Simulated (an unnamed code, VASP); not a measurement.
# Yb in two plane-wave programs

Aim: how closely do two programs agree when they are given the same cell, functional and k mesh? The two relaxations start from unlike cells of this crystal (the structure described is the unnamed code's start), so only their ends are compared.

Main program and level: unnamed code; plane waves, with VASP 6.6.1 beside it; RPBE.

**1. The starting structure**

It takes space group Fm-3m (No. 225, cubic). The conventional cell has a = 5.486 Å, b = 5.486 Å, c = 5.486 Å, α = 90.00°, β = 90.00°, γ = 90.00°. Yb has 12 Yb at 3.88 Å nearest.

Coordinates:

```cif
data_structure
_symmetry_space_group_name_H-M 'Fm-3m'
_symmetry_Int_Tables_number 225
_cell_length_a 5.4862
_cell_length_b 5.4862
_cell_length_c 5.4862
_cell_angle_alpha 90.000
_cell_angle_beta 90.000
_cell_angle_gamma 90.000
_cell_volume 165.13
loop_
_atom_site_label
_atom_site_type_symbol
_atom_site_symmetry_multiplicity
_atom_site_Wyckoff_symbol
_atom_site_fract_x
_atom_site_fract_y
_atom_site_fract_z
_atom_site_occupancy
Yb1 Yb 4 a 0.00000 0.00000 0.00000 1
```

**2. VASP: relaxation of cell and atoms, RPBE**

The relaxed volume is the usual yardstick between codes: in a stiff, nearly cubic crystal its relative difference is about their pressure difference at one cell divided by the bulk modulus.

Lines of VASP's logs that name or quote its potential files are left out.

INCAR

```
SYSTEM = Yb
PREC = Accurate
ENCUT = 600
EDIFF = 1E-07
NELM = 200
ISMEAR = 0
SIGMA = 0.01
LREAL = .FALSE.
ALGO = Normal
GGA = RP
NBANDS = 18
LASPH = .TRUE.
LORBIT = 11
LWAVE = .FALSE.
LCHARG = .FALSE.
ISIF = 3
IBRION = 2
NSW = 80
EDIFFG = -0.005
GGA_COMPAT = .FALSE.
NELMIN = 4
LMAXMIX = 6
```

POSCAR

```
Yb
1.0
    0.0000000000      2.6743952816      2.6743952816
    2.6743952816      0.0000000000      2.6743952816
    2.6743952816      2.6743952816      0.0000000000
Yb
1
Direct
    0.0000000000      0.0000000000      0.0000000000
```

KPOINTS

```
Automatic mesh
0
Gamma
10 10 10
0 0 0
```

PAW data sets: Yb (PBE family, release 64).

The run is started by

```
mpirun -np 1 vasp_std
```

Numbers of over 12 decimals in the logs are rounded to 6 here.

Output:

```text
[banner, memory and clock lines left out]
running    1 mpi-ranks, on    1 nodes
 distrk:  each k-point on    1 cores,    1 groups
 distr:  one band on    1 cores,    1 groups

 POSCAR found type information on POSCAR Yb
 POSCAR found :  1 types and       1 ions
|                                                                             |
|               ----> ADVICE to this user running VASP <----                  |
|                                                                             |
|     You enforced a specific xc type in the INCAR file but a different       |
|     [... a line on the potential file left out ...]
|     I HOPE YOU KNOW WHAT YOU ARE DOING!                                     |
|                                                                             |

 LDA part: xc-table for (Slater+PW92), standard interpolation
 POSCAR, INCAR and KPOINTS ok, starting setup
 FFT: planning ... GRIDC
 FFT: planning ... GRID_SOFT
 FFT: planning ... GRID
 WAVECAR not read
 entering main loop
       N       E                     dE             d eps       ncg     rms          rms(c)
DAV:   1     0.126021556469E+03    0.12602E+03   -0.95750E+03  2116   0.986E+03
DAV:   2     0.150506288351E+02   -0.11097E+03   -0.10712E+03  2168   0.562E+02
DAV:   3    -0.918604642345E+00   -0.15969E+02   -0.15829E+02  2470   0.128E+02
DAV:   4    -0.336610421803E+01   -0.24475E+01   -0.24386E+01  3258   0.378E+01
DAV:   5    -0.351452777742E+01   -0.14842E+00   -0.14823E+00  3060   0.115E+01    0.138E+01
DAV:   6    -0.526152872803E+01   -0.17470E+01   -0.20893E+01  2018   0.828E+01    0.485E+01
DAV:   7    -0.446075528719E+01    0.80077E+00   -0.33020E-01  3272   0.168E+01    0.484E+01
DAV:   8    -0.488696349283E+01   -0.42621E+00   -0.62119E-02  2936   0.850E+00    0.547E+01
DAV:   9    -0.488405242951E+01    0.29111E-02   -0.23653E-01  2648   0.632E+00    0.582E+01
DAV:  10    -0.336933740266E+01    0.15147E+01   -0.19627E+00  1914   0.495E+01    0.426E+01
DAV:  11    -0.331370907817E+01    0.55628E-01   -0.19858E-01  3114   0.773E+00    0.448E+01
DAV:  12    -0.330055388014E+01    0.13155E-01   -0.23337E-02  3160   0.367E+00    0.470E+01
DAV:  13    -0.330169910223E+01   -0.11452E-02   -0.52497E-03  2576   0.316E+00    0.610E+01
DAV:  14    -0.330295981054E+01   -0.12607E-02   -0.84634E-04  3126   0.897E-01    0.671E+01
[...]
DAV:  20    -0.329157021908E+01    0.29269E-03   -0.12238E-04  3036   0.474E-01    0.395E-01
DAV:  21    -0.329133277036E+01    0.23745E-03   -0.18813E-04  2478   0.658E-01    0.203E-01
DAV:  22    -0.329127707447E+01    0.55696E-04   -0.79240E-05  3148   0.305E-01    0.819E-02
DAV:  23    -0.329128089934E+01   -0.38249E-05   -0.81810E-06  2812   0.666E-02    0.894E-02
DAV:  24    -0.329126880043E+01    0.12099E-04   -0.81658E-06  2786   0.136E-01    0.855E-02
DAV:  25    -0.329126356341E+01    0.52370E-05   -0.98885E-06  2470   0.102E-01    0.111E-02
DAV:  26    -0.329126358915E+01   -0.25746E-07   -0.12216E-06  3210   0.275E-02    0.775E-03
DAV:  27    -0.329126367454E+01   -0.85382E-07   -0.12332E-07  1280   0.951E-03
   1 F= -.32912637E+01 E0= -.32912469E+01  d E =-.329126E+01
[...]
2 F= -.32911489E+01 E0= -.32911342E+01  d E =0.114790E-03
[...]
3 F= -.32912475E+01 E0= -.32912312E+01  d E =0.161626E-04
[...]
4 F= -.32912531E+01 E0= -.32912367E+01  d E =0.105436E-04
 curvature:  -0.06 expect dE=-0.120E-05 dE for cont linesearch -0.120E-05
 ZBRENT: bisectioning
 opt :   0.0632  next Energy=    -3.291256 (dE= 0.792E-05)
 bond charge predicted
       N       E                     dE             d eps       ncg     rms          rms(c)
DAV:   1    -0.329144690732E+01   -0.19377E-03   -0.76062E-04  2758   0.612E-01    0.456E-01
DAV:   2    -0.329364617942E+01   -0.21993E-02   -0.12449E-02  1898   0.364E+00    0.143E+00
DAV:   3    -0.329127243213E+01    0.23737E-02   -0.93677E-03  1898   0.312E+00    0.615E-02
DAV:   4    -0.329125971122E+01    0.12721E-04   -0.77984E-05  2582   0.204E-01    0.161E-02
DAV:   5    -0.329125642579E+01    0.32854E-05   -0.13445E-05  2922   0.282E-02    0.170E-02
DAV:   6    -0.329125719445E+01   -0.76866E-06   -0.32127E-06  3228   0.349E-02    0.362E-02
DAV:   7    -0.329125831513E+01   -0.11207E-05   -0.11383E-06  3068   0.781E-03    0.375E-02
DAV:   8    -0.329125817107E+01    0.14406E-06   -0.28457E-07  1350   0.166E-02    0.246E-02
DAV:   9    -0.329125839672E+01   -0.22565E-06   -0.81248E-08  1224   0.821E-03    0.714E-03
DAV:  10    -0.329125837466E+01    0.22056E-07   -0.27718E-08  1146   0.253E-03
   5 F= -.32912584E+01 E0= -.32912418E+01  d E =0.529988E-05
 curvature:  -0.14 expect dE=-0.135E-06 dE for cont linesearch -0.135E-06
 trial: gam= 0.00000 g(F)=  0.228E-59 g(S)=  0.978E-06 ort =-0.106E-04 (trialstep = 0.813E+00)
 search vector abs. value=  0.978E-06
 reached required accuracy - stopping structural energy minimisation
```

Parts of OUTCAR (step 2):

```text
ion  position               nearest neighbor table
   1  0.000  0.000  0.000-

  LATTYP: Found a face centered cubic cell.
 ALAT       =     5.3487905632

 Subroutine GETGRP returns: Found 48 space group operations
 (whereof 48 operations were pure point group operations)

The static configuration has the point symmetry O_h .

 Found     47 irreducible k-points:

   k-points           NKPTS =     47   k-points in BZ     NKDIM =     47   number of bands    NBANDS=     18

   dimension x,y,z NGX =    30 NGY =   30 NGZ =   30
   dimension x,y,z NGXF=    60 NGYF=   60 NGZF=   60

   ENCUT  =  600.0 eV  44.10 Ry    6.64 a.u.   7.55  7.55  7.55*2*pi/ulx,y,z

   NELECT =      24.0000    total number of electrons

 k-points in reciprocal lattice and weights: Automatic mesh
   0.00000000  0.00000000  0.00000000       0.001
   0.10000000  0.00000000  0.00000000       0.008
   0.20000000  0.00000000  0.00000000       0.008
   0.30000000  0.00000000  0.00000000       0.008
   0.40000000  0.00000000  0.00000000       0.008
   0.50000000  0.00000000  0.00000000       0.004
   0.10000000  0.10000000  0.00000000       0.006
   0.20000000  0.10000000  0.00000000       0.024
   0.30000000  0.10000000  0.00000000       0.024
[...]
-0.30000000  0.40000000  0.20000000       0.024
  -0.30000000  0.50000000  0.20000000       0.012

 average (electrostatic) potential at core
       1 -35.7761

 E-fermi :   1.5235

 k-point     1 :       0.0000    0.0000    0.0000
  band No.  band energies     occupation
    ...
      8       1.1716      2.00000
      9       1.1716      2.00000
     10       1.2536      2.00000
     11       1.2536      2.00000
     12       1.2536      2.00000
     13       4.3755      0.00000
     14       4.3755      0.00000
     15       4.3755      0.00000
     16       6.3755      0.00000
     17       6.3755      0.00000
    ...

 k-point     2 :       0.1000    0.0000    0.0000
  band No.  band energies     occupation
    ...
      8       1.1765      2.00000
      9       1.1765      2.00000
     10       1.2424      2.00000
     11       1.2424      2.00000
     12       1.2539      2.00000
     13       4.0763      0.00000
     14       4.4814      0.00000
     15       4.4814      0.00000
     16       6.2481      0.00000
     17       6.2481      0.00000
    ...

 k-point     3 :       0.2000    0.0000    0.0000
  band No.  band energies     occupation
    ...
      8       1.1885      2.00000
      9       1.1885      2.00000
     10       1.2187      2.00000
     11       1.2187      2.00000
     12       1.2546      2.00000
     13       3.4146      0.00000
     14       4.6269      0.00000
     15       4.6269      0.00000
     16       6.1674      0.00000
     17       6.1674      0.00000
    ...

  Total       -0.0025990     -0.0025990     -0.0025990      0.0000000      0.0000000      0.0000000
  in kB       -0.1088166     -0.1088166     -0.1088166      0.0000000      0.0000000      0.0000000
  external PRESSURE =      -0.1088166 kB  Pullay stress =       0.0000000 kB

  energy-cutoff  :      600.00
  volume of cell :       38.27
      direct lattice vectors                 reciprocal lattice vectors
     0.000000000  2.674625244  2.674625244    -0.186942078  0.186942078  0.186942078
     2.674625244  0.000000000  2.674625244     0.186942078 -0.186942078  0.186942078
     2.674625244  2.674625244  0.000000000     0.186942078  0.186942078 -0.186942078

 POSITION                                       TOTAL-FORCE (eV/Angst)
 -----------------------------------------------------------------------------------
      0.00000      0.00000      0.00000         0.000000      0.000000      0.000000
 -----------------------------------------------------------------------------------
    total drift:                               -0.000000     -0.000000     -0.000000

  FREE ENERGIE OF THE ION-ELECTRON SYSTEM (eV)
  ---------------------------------------------------
  free  energy   TOTEN  =        -3.2912583747 eV

  energy  without entropy=       -3.2912253089  energy(sigma->0) =       -3.29124184

 reached required accuracy - stopping structural energy minimisation

 total charge
# of ion       s       p       d       f       tot
--------------------------------------------------
    1        2.215   6.024   0.244  13.636  22.119

[... 3 further parts left out ...]
```

The run keeps the 48 symmetry operations of its start, so it cannot find a distortion of lower symmetry.

**3. The unnamed code: relaxation of cell and atoms, RPBE**

The unnamed code runs on its default PAW (the set named soft_2) files.

Its own start cell and the same functional, mesh and smearing now go to the unnamed code, which takes its cutoff from its data sets.

input.yaml

```yaml
crystal:
  lattice:
    - [0.0, 2.7431, 2.7431]
    - [2.7431, 0.0, 2.7431]
    - [2.7431, 2.7431, 0.0]
  atoms:
    - { symbol: Yb, position: [0.0, 0.0, 0.0] }
kpoints:
  mp_grid: { grid: [10, 10, 10] }
hamiltonian:
  xc: rpbe
scf:
  occupations: { method: gaussian, width: 0.01 }
output:
  forces: true
  stress: true
  eigenvalues: true
relax:
  adjacent_minimum: "off"
  f_tol: 0.005
  max_steps: 60
  cell: { stress_tol: 0.03 }
```

The run is started by

```
dft run input.yaml --threads 4 --pin off --max-ram 8192MiB --backend cpu --events-out ev --progress --plain --runs-dir out
```

Output:

```text
Engine: dft, aarch64-unknown-linux-gnu
Pseudopotentials: kind: paw
Pseudopotential: Yb, paw, valence charge 24, recommended cutoff 420 eV (normal), Yb.paw
Functional definition: RPBE
  parameter kappa = 0.804
  parameter beta = 0.066725
  exchange = rpbe_x(kappa = kappa, mu = beta*pi^2/3)
  correlation = pbe_c(beta = beta)
Crystal: 1 atoms, lattice volume = 41.281 Å³
Basis set: ecut = 420 eV, 869 PW (Γ), exchange–correlation on 54×54×54 points (8 copies of the dense FFT grid, shifted against one another)
Bands: 16, of which v1, the nominal top of the filled ones, is band 12 counted from 1 (11 counted from 0)
Symmetry: 48 space group operations
Space group: Fm-3m (ITA 225), of the structure as read, at distance tolerance 3.5e-5 Å
k-points: 47 of 1000
Non-local potential: Yb, projectors of the file, l = 0: 3, l = 1: 2, l = 2: 2, l = 3: 3
PAW form: soft (Blöchl's): semilocal exchange-correlation on the pseudo side does not see the compensation charge
PAW frozen core: Yb, regenerated for the run's functional, and the local potential with it (the file was generated under x = pbe(κ = 0.804, μ = 0.219515), c = pbe(β = 0.066725))
PAW one-centre angular grid: Yb, 590 points (default); XC on 64 Gauss nodes
Initial density: superposition of atomic densities (neutral atoms: chi_scale 0, normalization atom), corrected by the library's trained network
Initial wavefunctions: pseudopotential atomic-orbital guess
Functional: x = rpbe, c = pbe(β = 0.066725)
SCF iter   1: F=—  HF=-13807.212721 eV  |F-HF|=—  |Δ(HF+E_count)|=         —  Δρ=1.48e-2  dr2=7.92e-2  ethr=1.77e-3  ⟨swp⟩=5.2  Hψ=3888  notcnv=0
preconditioner: auto → none  [insulator: Δε(μ)=0.061 eV  Ē_g=9.792 eV  σ=0.010 eV  W_gap=1.00  n_scr=14 (ndim 8)  ℏωp=27.1 eV  f_vac=0.000  D(μ)=0.00/eV (n_scr^D=0)  ε∞_Penn≈8.7]
SCF iter   2: F=—  HF=-13807.190370 eV  |F-HF|=—  |Δ(HF+E_count)|=   2.24e-2  Δρ=3.11e-3  dr2=3.82e-3  ethr=3.30e-4  ⟨swp⟩=2.3  Hψ=1762  notcnv=0
SCF iter   3: F=—  HF=-13807.187742 eV  |F-HF|=—  |Δ(HF+E_count)|=   2.63e-3  Δρ=1.26e-3  dr2=5.85e-4  ethr=1.59e-5  ⟨swp⟩=2.9  Hψ=1474  notcnv=0
SCF iter   4: F=—  HF=-13807.187189 eV  |F-HF|=—  |Δ(HF+E_count)|=   5.54e-4  Δρ=2.50e-4  dr2=1.90e-5  ethr=2.44e-6  ⟨swp⟩=2.0  Hψ=1396  notcnv=0
SCF iter   5: F=—  HF=-13807.187174 eV  |F-HF|=—  |Δ(HF+E_count)|=   1.48e-5  Δρ=1.58e-4  dr2=9.52e-6  ethr=7.91e-8  ⟨swp⟩=2.9  Hψ=1400  notcnv=0
SCF iter   6: F=—  HF=-13807.187173 eV  |F-HF|=—  |Δ(HF+E_count)|=   9.35e-7  Δρ=1.71e-5  dr2=1.07e-7  ethr=3.97e-8  ⟨swp⟩=1.0  Hψ=752  notcnv=0
SCF iter   7: F=-13807.187173 eV  HF=-13807.187173 eV  |F-HF|=7.06e-10  |Δ(HF+E_count)|=   1.11e-8  Δρ=1.77e-6  dr2=9.66e-10  ethr=4.17e-10  ⟨swp⟩=6.8  Hψ=3858  notcnv=0
SCF 1 converged in 7 iterations: F = -13807.187173 eV  dr2 = 9.66e-10
  greatest PAW one-centre occupation: 0.997 electrons in one spin orbital (limit 2), on the Yb atom at site 0 (counted from 0), in its partial waves of l = 0
relax step   1: F+E_penalty+E_count = -13807.18717289 eV  Δ(F+E_penalty+E_count) = +0.000e0 eV  max|allowed force component| = 0.000e0 eV/Å  Δτ_max = 0.0000 Å  P = -1.052 GPa  Ω = 41.281 Å³  (7 SCF iters, dr2 threshold 1.00e-7 eV, accepted)
[...]
relax step   2: F+E_penalty+E_count = -13807.19336958 eV  Δ(F+E_penalty+E_count) = -6.197e-3 eV  max|allowed force component| = 0.000e0 eV/Å  Δτ_max = 0.0000 Å  P = -0.671 GPa  Ω = 40.194 Å³  energy of the carried Pulay correction = +3.225e-4 eV  (6 SCF iters, dr2 threshold 1.00e-7 eV, accepted)
[...]
relax step   3: F+E_penalty+E_count = -13807.19740537 eV  Δ(F+E_penalty+E_count) = -4.036e-3 eV  max|allowed force component| = 0.000e0 eV/Å  Δτ_max = 0.0000 Å  P = +0.071 GPa  Ω = 38.415 Å³  energy of the carried Pulay correction = +8.829e-4 eV  (6 SCF iters, dr2 threshold 1.00e-7 eV, accepted)
[...]
relax step   4: F+E_penalty+E_count = -13807.19738613 eV  Δ(F+E_penalty+E_count) = +1.924e-5 eV  max|allowed force component| = 0.000e0 eV/Å  Δτ_max = 0.0000 Å  P = -0.004 GPa  Ω = 38.578 Å³  energy of the carried Pulay correction = +8.296e-4 eV  (6 SCF iters, dr2 threshold 1.26e-8 eV, accepted)
[...]
relax step   5: F+E_penalty+E_count = -13807.19673150 eV  Δ(F+E_penalty+E_count) = +6.546e-4 eV  max|allowed force component| = 0.000e0 eV/Å  Δτ_max = 0.0000 Å  P = -0.026 GPa  Ω = 38.578 Å³  stress off target by 2.56e-2 GPa  SCF on the basis re-selected at this cell (its energy is not comparable with the rows above)  (6 SCF iters)
basis re-selected at this cell: Δ(F+E_penalty+E_count) = +6.546e-4 eV, ΔP = -0.022 GPa vs the last step (what re-selecting the basis moved, of the pressure what is left beyond the Pulay correction that the steps carried, after the strain that the cell walked since its last selection, with what the two solves' SCF thresholds leave and, on support functions, any second-order correction that the steps lacked; it is no measure of the basis error at this ecutwfc). This SCF's stress stands 2.56e-2 GPa from its target on what of the cell is left free (relax.cell.stress_tol is 3.00e-2 GPa) and its largest allowed force component is 0.00e0 eV/Å (relax.f_tol is 5.00e-3 eV/Å): [rest of the remark cut]
SCF converged after 6 iterations
Free energy (F): -13807.196731 eV
Harris-Foulkes:  -13807.196731 eV  (|F-HF|=3.64e-12)
Internal energy: -13807.196714 eV  (E = F + TS)
E sigma→0 (E₀):  -13807.196723 eV
Entropy (-TS):   -0.000017 eV (-0.017 meV/atom)
Fermi energy:    9.937253 eV
--- Per-component energies (eV) ---
  E_band       = -17.816845
  E_kinetic    = 352.123001
  E_local      = -6437.698971  (includes V_loc(G=0)·N_el)
  E_nonlocal   = 552.566780
  E_hartree    = 2801.445490
  E_xc         = -162.578962
  E_vxc        = -201.760590  (∫ρ·V_xc dr)
  E_paw        = -7368.021625  (= ΣΔE_a)
  E_vpaw       = 114.061929  (= ΣTr[D̂ρ^β])
  E_aug_tail   = 0.000003  (compensation charges beyond the density's cutoff)
  E_ewald      = -3544.886391
  E_core_change = -0.146039  (= ΣΔE_core)
  E_smearing   = -0.000017  (= −TS)
  E_closure    = 0.000000  (closes the sum)
  Σ components = -13807.196731   (vs F -13807.196731, Δ=0.00e0)
--- Forces (eV/Å), atoms counted from 1 ---
  atom   1  Yb     0.00000000    -0.00000000    -0.00000000
  max |Σ_I F_I| component: 3.49e-32 eV/Å
--- Stress (GPa, compression-positive) ---
       -0.025643      -0.000000       0.000000
       -0.000000      -0.025643      -0.000000
        0.000000       0.000000      -0.025643
  P = ⅓ Tr σ = -0.0256 GPa (-0.256 kbar)
--- Band table (eV; the first three rows and the last of 47) ---
  k-point 0: bands = [... 8 lower, 9.5698, 9.6504, 9.6504, 9.6504, 12.8049, 12.8049, 12.8049, 14.7990]
  k-point 1: bands = [... 8 lower, 9.5746, 9.6395, 9.6395, 9.6507, 12.5048, 12.9101, 12.9101, 14.6715]
  k-point 2: bands = [... 8 lower, 9.5864, 9.6163, 9.6163, 9.6514, 11.8406, 13.0544, 13.0544, 14.5902]
  k-point 46: bands = [... 8 lower, 9.5790, 9.5969, 9.6184, 9.8688, 10.5215, 10.8885, 12.8903, 16.6636]
--- Relaxed structure (4 steps of the walk, 4 accepted, 1 SCFs on fresh bases) ---
  F+E_penalty+E_count = -13807.19673150 eV   max|allowed force component| = 0.000e0 eV/Å   (the final SCF, on the basis selected at the relaxed cell)
  cell:  # Å, volume = 38.5784 Å³
    - [0, 2.681873, 2.681873]
    - [2.681873, 0, 2.681873]
    - [2.681873, 2.681873, 0]
  atoms:
    - { symbol: Yb, position: [0.0, 0.0, 0.0] }
```

Wall time 2.6 s (4 threads of Arm Neoverse V2, shared host); peak memory 0.34 GiB.

**4. Differences**

Known differences besides the potentials themselves: the cutoff is 420 eV in the unnamed code and 600 eV in VASP; the unnamed code makes its cores anew for this functional, VASP keeps those of its PBE data sets; the unnamed code adds a Pulay correction to the stress that steers its cell, VASP none. Total energies have different zeros and are not compared.

Compared:

```tsv
quantity	unnamed code	VASP	difference
volume (Å³)	38.58	38.27	+0.82 %
edge a after relaxation, in the typed setting (Å)	3.793	3.783	+0.27 %
```

**5. What came out**

| Property | Result |
| --- | --- |
| difference in volume (relaxation of cell and atoms, RPBE) | 0.82 % |

In words: The difference in volume is 0.82 % (relaxation of cell and atoms, RPBE), within the 1.2 % picked in this series as the mark of a large difference, as far as the stopping tolerances let one tell. Such differences can come from data sets, numerical settings and the points named under the comparisons, not from the functional's error against experiment.

[Lines on the potential files, build, host, timing and source positions are cut from VASP's logs without a mark.]

[Logs are printed without paths, hosts, clocks, repeated set-up lines and the standing remarks that a program may print on its own settings, such as how far it seeks lower states.]

[Hosts, paths, dates, database ids (printed as entryN), source tags and the programs' standing remarks are cut or masked in the printed files.]

[VASP runs that did not converge can be left out without a line of their own.]
